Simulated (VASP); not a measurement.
# LuNi4Au (F-43m) in VASP: single point with PBEsol

Aim: the single point of LuNi4Au with PBEsol.

Program: VASP 6.6.1. These are calculated values, not measurements. Logs are shortened: lines on timing, memory, paths and dates and some standing lists are left out, and cuts for length are marked.

## Step 1: The cell of the first run

Symmetry: F-43m, No. 216, cubic system. Conventional cell: a = 6.817 Å, b = 6.817 Å, c = 6.817 Å, α = 90.00°, β = 90.00°, γ = 90.00°. Within 3.7 Å of Au (site symmetry -43m) lie 12 Ni at 2.83 Å and 4 Lu at 2.95 Å. Within 3.7 Å of Lu (site symmetry -43m) lie 12 Ni at 2.83 Å and 4 Au at 2.95 Å. Ni (site symmetry 3m) has 6 Ni at 2.40 to 2.42 Å and 3 Au at 2.83 Å and 3 Lu at 2.83 Å within 3.2 Å.

## Step 2: Single point, PBEsol, collinear spin, ferromagnetic start

Input file INCAR:

```
SYSTEM = LuNi4Au
PREC     = Accurate       ! precision mode
ENCUT    = 520            ! plane-wave cutoff, eV
EDIFF    = 1E-7           ! SCF threshold, eV
ISMEAR   = 0              ! smearing method
SIGMA    = 0.1            ! smearing width, eV
LREAL    = .False.        ! projectors in reciprocal space
LASPH    = .True.         ! aspherical terms in the spheres
NELM     = 150            ! most SCF steps
ALGO     = Normal         ! electronic algorithm
ISIF     = 2              ! what is computed and relaxed
LWAVE    = .False.        ! write WAVECAR
LCHARG   = .False.        ! write CHGCAR
ISPIN    = 2              ! spin polarisation
MAGMOM   = 0 0 0.29 0.29 0.29 0.29 ! initial moments
LORBIT   = 11             ! projections on sites
LMAXMIX  = 4              ! l up to which the mixer works
GGA      = PS             ! functional
NBANDS   = 51             ! bands
```

Input file KPOINTS:

```
Automatic mesh
0
Gamma
  6 6 6
  0 0 0
```

Input file POSCAR:

```
LuNi4Au
1.0
    0.0000000000      3.4083077270      3.4083077270
    3.4083077270      0.0000000000      3.4083077270
    3.4083077270      3.4083077270      0.0000000000
Au Lu Ni
1 1 4
Direct
    0.2500000000      0.2500000000      0.2500000000
    0.0000000000      0.0000000000      0.0000000000
    0.6246908642      0.1259274075      0.6246908642
    0.6246908642      0.6246908642      0.1259274075
    0.6246908642      0.6246908642      0.6246908642
    0.1259274075      0.6246908642      0.6246908642
```

Potentials or basis: VASP PAW PBE potentials, release 64 (Au, Lu, Ni).

Started as:

```sh
$ cat potpaw_PBE.64/Au/POTCAR potpaw_PBE.64/Lu/POTCAR potpaw_PBE.64/Ni/POTCAR > POTCAR
$ mpirun -np 1 vasp_std > vasp.out
```

OUTCAR:

```text
SYSTEM = LuNi4Au
   PREC = Accurate
   ENCUT = 520
   EDIFF = 1E-7
   ISMEAR = 0
   LREAL = .False.
   LASPH = .True.
   NELM = 150
   ISIF = 2
   ISPIN = 2
   LORBIT = 11
   GGA = PS

 ion  position               nearest neighbor table
   1  0.250  0.250  0.250-   3 2.83   6 2.83   4 2.83   6 2.83   3 2.83   4 2.83   5 2.83   5 2.83
                             5 2.83   3 2.83   4 2.83   6 2.83   2 2.95   2 2.95   2 2.95   2 2.95
   2  0.000  0.000  0.000-   3 2.83   6 2.83   4 2.83   5 2.83   5 2.83   5 2.83   6 2.83   4 2.83
                             3 2.83   4 2.83   3 2.83   6 2.83   1 2.95   1 2.95   1 2.95   1 2.95
   3  0.625  0.126  0.625-   4 2.40   5 2.40   6 2.40   6 2.42   4 2.42   5 2.42   1 2.83   1 2.83
                             1 2.83   2 2.83   2 2.83   2 2.83
   4  0.625  0.625  0.126-   3 2.40   5 2.40   6 2.40   3 2.42   6 2.42   5 2.42   1 2.83   1 2.83
                             1 2.83   2 2.83   2 2.83   2 2.83
   5  0.625  0.625  0.625-   3 2.40   4 2.40   6 2.40   6 2.42   3 2.42   4 2.42   1 2.83   1 2.83
                             1 2.83   2 2.83   2 2.83   2 2.83
   6  0.126  0.625  0.625-   3 2.40   4 2.40   5 2.40   3 2.42   4 2.42   5 2.42   1 2.83   1 2.83
                             1 2.83   2 2.83   2 2.83   2 2.83

  LATTYP: Found a face centered cubic cell.
 ALAT       =     6.8166154540

  Lattice vectors:

 A1 = (   0.0000000000,   3.4083077270,   3.4083077270)
 A2 = (   3.4083077270,   0.0000000000,   3.4083077270)
 A3 = (   3.4083077270,   3.4083077270,   0.0000000000)

Analysis of symmetry for initial positions (statically):
=====================================================================
 Subroutine PRICEL returns:
 Original cell was already a primitive cell.

 Routine SETGRP: Setting up the symmetry group for a
 face centered cubic supercell.

 Subroutine GETGRP returns: Found 24 space group operations
 (whereof 24 operations were pure point group operations)
 out of a pool of 48 trial point group operations.

The static configuration has the point symmetry T_d .

Analysis of symmetry for dynamics (positions and initial velocities):
=====================================================================
 Subroutine PRICEL returns:
 Original cell was already a primitive cell.

 Routine SETGRP: Setting up the symmetry group for a
 face centered cubic supercell.

 Subroutine GETGRP returns: Found 24 space group operations
 (whereof 24 operations were pure point group operations)
 out of a pool of 48 trial point group operations.

[... 152 lines left out ...]

 Free energy of the ion-electron system (eV)
  ---------------------------------------------------
  ext. energy  EPLUGINS =         0.00000000
  ---------------------------------------------------
  free energy    TOTEN  =       -35.89848001 eV

  energy without entropy =      -35.87129828  energy(sigma->0) =      -35.88488914

 E-fermi :   7.8567     XC(G=0): -13.2599

 val. band max:        7.8373389672   @ k =   0.1667   0.1667   0.0000
 cond. band min:       7.8686979801   @ k =  -0.3333   0.3333   0.1667
 fundamental gap:      0.0313590129
 Fermi energy:         7.8566594624

 spin component 1

 k-point     1 :       0.0000    0.0000    0.0000
  band No.  band energies     occupation
      1     -47.1732      1.00000
      2     -17.9402      1.00000
      3     -17.9402      1.00000
      4     -17.9402      1.00000
      5      -0.9105      1.00000
      6       2.8991      1.00000
[... 837 lines left out ...]
     49      18.1979      0.00000
     50      18.4310      0.00000
 Fermi energy:         7.8566594624

 spin component 2

 k-point     1 :       0.0000    0.0000    0.0000
  band No.  band energies     occupation
      1     -47.1786      1.00000
      2     -17.9489      1.00000
      3     -17.9489      1.00000
      4     -17.9489      1.00000
      5      -0.9153      1.00000
      6       2.9171      1.00000
[... 837 lines left out ...]
     49      18.2070      0.00000
     50      18.4463      0.00000
 [bands above 50 left out]

------------------------ aborting loop because EDIFF is reached ----------------------------------------

  FORCE on cell =-STRESS in cart. coord.  units (eV):
  Direction    XX          YY          ZZ          XY          YZ          ZX
  --------------------------------------------------------------------------------------
  -------------------------------------------------------------------------------------
  Total       -0.0189202     -0.0189202     -0.0189202     -0.0000000      0.0000000      0.0000000
  in kB       -0.3828155     -0.3828155     -0.3828155     -0.0000000      0.0000000      0.0000000
  external PRESSURE =      -0.3828155 kB  Pullay stress =       0.0000000 kB

 VOLUME and BASIS-vectors are now :
 -----------------------------------------------------------------------------
  energy-cutoff  :      520.00
  volume of cell :       79.19
      direct lattice vectors                 reciprocal lattice vectors
     0.000000000  3.408307727  3.408307727    -0.146700369  0.146700369  0.146700369
     3.408307727  0.000000000  3.408307727     0.146700369 -0.146700369  0.146700369
     3.408307727  3.408307727  0.000000000     0.146700369  0.146700369 -0.146700369

 POSITION                                       TOTAL-FORCE (eV/Angst)
 -----------------------------------------------------------------------------------
      1.70415      1.70415      1.70415         0.000000      0.000000      0.000000
      0.00000      0.00000      0.00000        -0.000000      0.000000      0.000000
      2.55834      4.25828      2.55834         0.037709     -0.037709      0.037709
      2.55834      2.55834      4.25828         0.037709      0.037709     -0.037709
      4.25828      4.25828      4.25828        -0.037709     -0.037709     -0.037709
      4.25828      2.55834      2.55834        -0.037709      0.037709      0.037709
 -----------------------------------------------------------------------------------
    total drift:                                0.000001      0.000001      0.000001

  FREE ENERGIE OF THE ION-ELECTRON SYSTEM (eV)
  ---------------------------------------------------
  free  energy   TOTEN  =       -35.8984800057 eV

  energy  without entropy=      -35.8712982826  energy(sigma->0) =      -35.88488914

 total charge

# of ion       s       p       d       f       tot
--------------------------------------------------
    1        0.658   0.437   8.645   0.000   9.740
    2        2.282   6.123   0.998  14.020  23.424
    3        0.527   0.478   8.379   0.000   9.385
    4        0.527   0.478   8.379   0.000   9.385
    5        0.527   0.478   8.379   0.000   9.385
    6        0.527   0.478   8.379   0.000   9.385
--------------------------------------------------
tot          5.049   8.473  43.160  14.020  70.703

 magnetization (x)

# of ion       s       p       d       f       tot
--------------------------------------------------
    1        0.001  -0.005   0.002   0.000  -0.001
    2       -0.002  -0.002  -0.015  -0.000  -0.018
    3       -0.001  -0.002   0.116   0.000   0.113
    4       -0.001  -0.002   0.116   0.000   0.113
    5       -0.001  -0.002   0.116   0.000   0.113
    6       -0.001  -0.002   0.116   0.000   0.113
--------------------------------------------------
tot         -0.003  -0.016   0.451  -0.000   0.431
```

stdout:

```text
POSCAR found type information on POSCAR AuLuNi
 POSCAR found :  3 types and       6 ions
 scaLAPACK will be used
 -----------------------------------------------------------------------------
|                                                                             |
|                                                                             |
|     You enforced a specific xc type in the INCAR file but a different       |
|     I HOPE YOU KNOW WHAT YOU ARE DOING!                                     |
|                                                                             |
 -----------------------------------------------------------------------------

 LDA part: xc-table for (Slater+PW92), standard interpolation
 POSCAR, INCAR and KPOINTS ok, starting setup
 FFT: planning ... GRIDC
 FFT: planning ... GRID_SOFT
 FFT: planning ... GRID
 WAVECAR not read
 entering main loop
```

Run time: 8.1 min. Hardware: 1 thread of Oxide Virtual Turin-like, shared host; peak memory 0.28 GiB.

Results:

| Quantity | Value |
| --- | --- |
| Free energy | -35.8985 eV |
| Pressure | 0.0 GPa |
| Largest force | 0.065 eV/Å |
| Net moment | 0.42 μB per cell |
| Site moments | Au -0.00; Lu -0.02; Ni +0.11 μB |
| Valence electrons inside the program's atomic spheres | Au 9.74; Lu 23.42; Ni 9.38 |

Forces in eV/Å, atoms in the order of the input:
```
Au   0.000  0.000  0.000
Lu   0.000  0.000  0.000
Ni   0.038 -0.038  0.038
Ni   0.038  0.038 -0.038
Ni  -0.038 -0.038 -0.038
Ni  -0.038  0.038  0.038
```

Caveat: the PAW data sets were made with another functional, which shifts forces and pressure a little; spin-orbit coupling is left out, which moves the levels of the heavy elements.
